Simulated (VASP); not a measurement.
# Mg3Fe (Pmm2) in VASP: notebook

Aim: see how the results for Mg3Fe move with the level of theory and the settings. Levels: PBE, r2SCAN. Tasks: relaxation of cell and atoms, single point.

Everything below comes from runs of VASP 6.6.1. Logs are shortened: lines on timing, memory, paths and dates and some standing lists are left out, and cuts for length are marked.

## (1) Starting point

Symmetry: Pmm2, No. 25, orthorhombic system. Conventional cell: a = 2.933 Å, b = 4.670 Å, c = 5.149 Å, α = 90.00°, β = 90.00°, γ = 90.00°. Fe (site symmetry mm2) has 10 Mg at 2.80 to 2.98 Å and 2 Fe at 2.93 Å as nearest neighbours. Mg (site symmetry mm2) has 10 Mg at 2.80 to 3.13 Å and 2 Fe at 2.80 Å as nearest neighbours. Mg (site symmetry mm2) is surrounded by 8 Mg at 2.80 to 3.13 Å and 4 Fe at 2.88 Å. Mg (site symmetry mm2) is surrounded by 8 Mg at 2.93 Å and 4 Fe at 2.94 to 2.98 Å.

The cell comes from a database or a generator and needn't be the stable form of this composition.

## (2) Relaxation of cell and atoms, PBE, collinear spin, ferromagnetic start

INCAR reads:

```
PREC = Accurate
ENCUT = 600
EDIFF = 1E-6
ISMEAR = -1
SIGMA = 0.05
LREAL = F
LASPH = T
NELM = 150
ALGO = Normal
ISIF = 3
LWAVE = F
LCHARG = F
ISPIN = 2
MAGMOM = 3 0 0 0
LORBIT = 11
LMAXMIX = 4
GGA = PE
IBRION = 2
NSW = 40
EDIFFG = -0.01
```

KPOINTS reads:

```
Automatic mesh
0
Gamma
  7 5 4
```

POSCAR reads:

```
Mg3Fe
1.0
    2.9333910000      0.0000000000      0.0000000000
    0.0000000000      4.6695680000      0.0000000000
    0.0000000000      0.0000000000      5.1488220000
Fe Mg
1 3
Direct
    0.0000000000      0.0000000000      0.1588130000
    0.0000000000      0.5000000000      0.8578410000
    0.5000000000      0.5000000000      0.3201740000
    0.5000000000      0.0000000000      0.6631730000
```

Potentials or basis: VASP PAW PBE potentials, release 64 (Fe, Mg).

Started as:

```bash
$ cat potpaw_PBE.64/Fe/POTCAR potpaw_PBE.64/Mg/POTCAR > POTCAR
$ mpirun -np 1 vasp_std > vasp.out
```

OUTCAR:

```text
PREC = Accurate
   ENCUT = 600
   EDIFF = 1E-6
   ISMEAR = -1
   LREAL = F
   LASPH = T
   NELM = 150
   ISIF = 3
   ISPIN = 2
   LORBIT = 11
   GGA = PE
   IBRION = 2
   NSW = 40
   EDIFFG = -0.01

 ion  position               nearest neighbor table
   1  0.000  0.000  0.159-   2 2.80   2 2.80   3 2.88   3 2.88   3 2.88   3 2.88   4 2.94   4 2.94
                             4 2.98   4 2.98
   2  0.000  0.500  0.858-   3 2.80   3 2.80   1 2.80   1 2.80   4 2.93   4 2.93   4 2.93   4 2.93
                             3 3.13   3 3.13
   3  0.500  0.500  0.320-   2 2.80   2 2.80   1 2.88   1 2.88   1 2.88   1 2.88   4 2.93   4 2.93
                             2 3.13   2 3.13
   4  0.500  0.000  0.663-   3 2.93   3 2.93   2 2.93   2 2.93   2 2.93   2 2.93   1 2.94   1 2.94
                             1 2.98   1 2.98

  LATTYP: Found a simple orthorhombic cell.
 ALAT       =     2.9333910000
 B/A-ratio  =     1.5918668872
 C/A-ratio  =     1.7552457207

  Lattice vectors:

 A1 = (   2.9333910000,   0.0000000000,   0.0000000000)
 A2 = (   0.0000000000,   4.6695680000,   0.0000000000)
 A3 = (   0.0000000000,   0.0000000000,   5.1488220000)

Analysis of symmetry for initial positions (statically):
=====================================================================
 Subroutine PRICEL returns:
 Original cell was already a primitive cell.

 Routine SETGRP: Setting up the symmetry group for a
 simple orthorhombic supercell.

 Subroutine GETGRP returns: Found  4 space group operations
 (whereof  4 operations were pure point group operations)
 out of a pool of  8 trial point group operations.

The static configuration has the point symmetry C_2v.

Analysis of symmetry for dynamics (positions and initial velocities):
=====================================================================
 Subroutine PRICEL returns:
 Original cell was already a primitive cell.

 Routine SETGRP: Setting up the symmetry group for a
 simple orthorhombic supercell.

 Subroutine GETGRP returns: Found  4 space group operations
 (whereof  4 operations were pure point group operations)
 out of a pool of  8 trial point group operations.

The dynamic configuration has the point symmetry C_2v.

Analysis of structural, dynamic, and magnetic symmetry:
=====================================================================
 Subroutine PRICEL returns:
 Original cell was already a primitive cell.

 Routine SETGRP: Setting up the symmetry group for a
 simple orthorhombic supercell.

 Subroutine GETGRP returns: Found  4 space group operations
 (whereof  4 operations were pure point group operations)
 out of a pool of  8 trial point group operations.

The overall configuration has the point symmetry C_2v.

 Subroutine INISYM returns: Found  4 space group operations
 (whereof  4 operations are pure point group operations),
 and found     1 'primitive' translations
[... 152 lines left out ...]

  FORCE on cell =-STRESS in cart. coord.  units (eV):
  Direction    XX          YY          ZZ          XY          YZ          ZX
  --------------------------------------------------------------------------------------
  -------------------------------------------------------------------------------------
  Total        1.1450689      1.6083046      1.3261508      0.0000000      0.0000000      0.0000000
  in kB       26.0128344     36.5362809     30.1265198      0.0000000      0.0000000      0.0000000
  external PRESSURE =      30.8918784 kB  Pullay stress =       0.0000000 kB
[... 95 lines left out ...]
  FREE ENERGIE OF THE ION-ELECTRON SYSTEM (eV)
  ---------------------------------------------------
  free  energy   TOTEN  =       -11.8148648448 eV

  energy  without entropy=      -11.7921805497  energy(sigma->0) =      -11.80352270

[... ionic steps 4 to 10 ...]

--------------------------------------- Ionic step       11  -------------------------------------------

 number of electron      14.0000001 magnetization       2.4250938

------------------------ aborting loop because EDIFF is reached ----------------------------------------
[... 71 lines left out ...]
--------------------------------------- Ionic step       13  -------------------------------------------

 number of electron      14.0000002 magnetization       2.4255549

 Free energy of the ion-electron system (eV)
  ---------------------------------------------------
  ext. energy  EPLUGINS =         0.00000000
  ---------------------------------------------------
  free energy    TOTEN  =       -11.81612546 eV

  energy without entropy =      -11.79357613  energy(sigma->0) =      -11.80485080

 E-fermi :   3.2102     XC(G=0):  -9.4894

 val. band max:        3.1921427730   @ k =   0.4286   0.4000   0.0000
 cond. band min:       3.2347126226   @ k =   0.2857   0.0000   0.0000
 fundamental gap:      0.0425698496
 Fermi energy:         3.2101970611

 spin component 1

 k-point     1 :       0.0000    0.0000    0.0000
  band No.  band energies     occupation
      1      -4.0262      1.00000
      2       0.1825      1.00000
      3       0.7035      1.00000
      4       0.7668      1.00000
      5       1.3973      1.00000
      6       1.4369      1.00000
      7       1.4914      1.00000
      8       2.1115      1.00000
      9       2.1697      1.00000
     10       4.0810      0.00000
     11       6.9857      0.00000
     12       8.0351      0.00000
     13       8.3979      0.00000
[... 356 lines left out ...]
      2       0.3576      1.00000
      3       0.6755      1.00000
      4       0.8393      1.00000
      5       1.3043      1.00000
      6       1.7154      1.00000
      7       2.2245      1.00000
      8       2.8699      0.99889
      9       3.3535      0.05386
     10       4.8311      0.00000
     11       4.9818      0.00000
     12       5.9027      0.00000
     13       7.1086      0.00000

 [... further k-points ...]

 spin component 2

 k-point     1 :       0.0000    0.0000    0.0000
  band No.  band energies     occupation
      1      -4.0228      1.00000
      2       0.7133      1.00000
      3       1.4032      1.00000
      4       1.8929      1.00000
      5       2.0487      1.00000
      6       3.1531      0.75807
      7       3.2936      0.15875
      8       4.2842      0.00000
      9       4.2904      0.00000
     10       5.0313      0.00000
     11       7.0339      0.00000
     12       8.0313      0.00000
     13       8.7612      0.00000
[... 399 lines left out ...]
  FREE ENERGIE OF THE ION-ELECTRON SYSTEM (eV)
  ---------------------------------------------------
  free  energy   TOTEN  =       -11.8161254586 eV

  energy  without entropy=      -11.7935761324  energy(sigma->0) =      -11.80485080

 reached required accuracy - stopping structural energy minimisation

 total charge

# of ion       s       p       d       tot
------------------------------------------
    1        0.375   0.275   6.139   6.789
    2        0.222   0.156   0.018   0.396
    3        0.212   0.155   0.018   0.386
    4        0.207   0.155   0.017   0.378
--------------------------------------------------
tot          1.017   0.741   6.191   7.949

 magnetization (x)

# of ion       s       p       d       tot
------------------------------------------
    1        0.021  -0.003   2.566   2.585
    2       -0.001   0.004  -0.001   0.001
    3       -0.010  -0.010  -0.001  -0.021
    4       -0.009  -0.014  -0.001  -0.024
--------------------------------------------------
tot          0.001  -0.023   2.563   2.542
```

CONTCAR:

```text
Mg3Fe
   1.00000000000000
     2.9842214878130973    0.0000000000000000    0.0000000000000000
     0.0000000000000000    4.7749733584717893    0.0000000000000000
     0.0000000000000000    0.0000000000000000    5.2295692628940058
  Fe              Mg
     1     3
Direct
     0.0000000000000000    0.0000000000000000    0.1635396410951566
     0.0000000000000000    0.5000000000000000    0.8519130326432101
     0.5000000000000000    0.5000000000000000    0.3220566529469643
     0.5000000000000000    0.0000000000000000    0.6624916733146735

  0.00000000E+00  0.00000000E+00  0.00000000E+00
  0.00000000E+00  0.00000000E+00  0.00000000E+00
  0.00000000E+00  0.00000000E+00  0.00000000E+00
  0.00000000E+00  0.00000000E+00  0.00000000E+00
```

Wall time 8 min (1 thread of Intel Xeon Platinum 8375C at 2.90GHz (Ice Lake), shared host); peak memory 0.27 GiB.

What came out:

```yaml
Free_energy: -11.8161 eV
Relaxed_volume: 18.63 Å³/atom
Relaxed_cell: a = 2.984 Å, b = 4.775 Å, c = 5.230 Å, α = 90.00°, β = 90.00°, γ = 90.00°
Space_group_after_relaxing_to_0.05_Å: Pmm2 (No. 25)
Energy_gained_by_relaxing: 10.8 meV/atom
Ionic_steps: 13
Pressure_after_relaxing: 0.0 GPa
Largest_force_after_relaxing: 0.006 eV/Å
Band_gap_on_the_k_mesh: none (metal or under the smearing width)
Net_moment: 2.43 μB per cell
Site_moments: Fe +2.58; Mg +0.00, -0.02 μB
Valence_electrons_inside_the_program's_atomic_spheres: Fe 6.79; Mg 0.40, 0.39, 0.38
```

Forces on the atoms (eV/Å):
```
Fe   0.000  0.000 -0.006
Mg   0.000  0.000 -0.001
Mg   0.000  0.000  0.002
Mg   0.000  0.000  0.006
```

The path:
```csv
step,energy change (eV),largest force (eV/Å),pressure (GPa),volume (Å³)
1,0.0000,0.2101,3.09,70.53
2,-0.0410,0.1010,0.35,74.05
3,-0.0418,0.0832,0.01,74.64
4,-0.0418,0.0798,-0.14,74.77
5,-0.0423,0.0486,-0.14,74.72
6,-0.0427,0.0333,-0.10,74.63
7,-0.0428,0.0240,0.05,74.43
8,-0.0428,0.0220,0.07,74.39
9,-0.0429,0.0143,0.05,74.46
10,-0.0430,0.0194,0.00,74.55
11,-0.0430,0.0128,-0.04,74.61
12,-0.0430,0.0101,-0.10,74.63
13,-0.0430,0.0059,-0.02,74.52
```

Final structure:
```
CELL_PARAMETERS angstrom
2.98422 0.00000 0.00000
0.00000 4.77497 0.00000
0.00000 0.00000 5.22957
ATOMIC_POSITIONS crystal
Fe 0.00000 0.00000 0.16354
Mg 0.00000 0.50000 0.85191
Mg 0.50000 0.50000 0.32206
Mg 0.50000 0.00000 0.66249
```

[end of part 1 of 2]
